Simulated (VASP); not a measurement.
Crystal: PdPt.

```
CELL_PARAMETERS angstrom
1.38340 0.79871 4.56037
-1.38340 0.79871 4.56037
0.00000 -1.59741 4.56037
ATOMIC_POSITIONS crystal
Pt 0.50000 0.50000 0.50000
Pd 0.00000 0.00000 0.00000
```

The cell comes from a database or a generator and needn't be the stable form of this composition.

| Quantity | Value |
| --- | --- |
| Program | VASP 6.6.1 |
| Task | relaxation of cell and atoms |
| Functional | PBE |
| Potentials or basis | VASP PAW PBE potentials, release 64 (Pt, Pd) |
| Cutoff | 600 eV |
| k mesh | 11 × 11 × 11 |
| Occupations | fermi-dirac, width 0.05 eV |
| Spin | no spin polarisation |

At the start: pressure 4.0 GPa; volume 15.12 Å³/atom.

Task: Where does the relaxation end?

Result: Over 9 steps the energy falls by 3.6 meV/atom and the volume is 15.39 Å³/atom (+1.8 %); space group R-3m (No. 166, to 0.05 Å).

Step by step:
| step | energy change (eV) | largest force (eV/Å) | pressure (GPa) | volume (Å³) |
| --- | --- | --- | --- | --- |
| 1 | 0.0000 | 0.0000 | 3.95 | 30.23 |
| 2 | 0.0173 | 0.0000 | -6.76 | 31.89 |
| 3 | -0.0069 | 0.0000 | -0.11 | 30.80 |
| 4 | -0.0069 | 0.0000 | -0.04 | 30.79 |
| 5 | -0.0072 | 0.0000 | 0.02 | 30.77 |
| 6 | -0.0073 | 0.0000 | 0.06 | 30.77 |
| 7 | -0.0073 | 0.0000 | 0.06 | 30.77 |
| 8 | -0.0073 | 0.0000 | -0.09 | 30.79 |
| 9 | -0.0073 | 0.0000 | 0.01 | 30.77 |

Final structure:
```
Pt Pd
1.0
     1.39531    0.80558    4.56291
    -1.39531    0.80558    4.56291
     0.00000   -1.61116    4.56291
Pt Pd
1 1
Direct
  0.50000 0.50000 0.50000
  0.00000 0.00000 0.00000
```

Cost: the PBE cell relaxation behind this (2 atoms in its input) took 24 min (wall time) on one MPI rank of Intel Xeon Platinum 8488C (Sapphire Rapids). Launch command: `mpirun -np 1 vasp_std > vasp.out`. The host was shared with other jobs, which can slow a run.
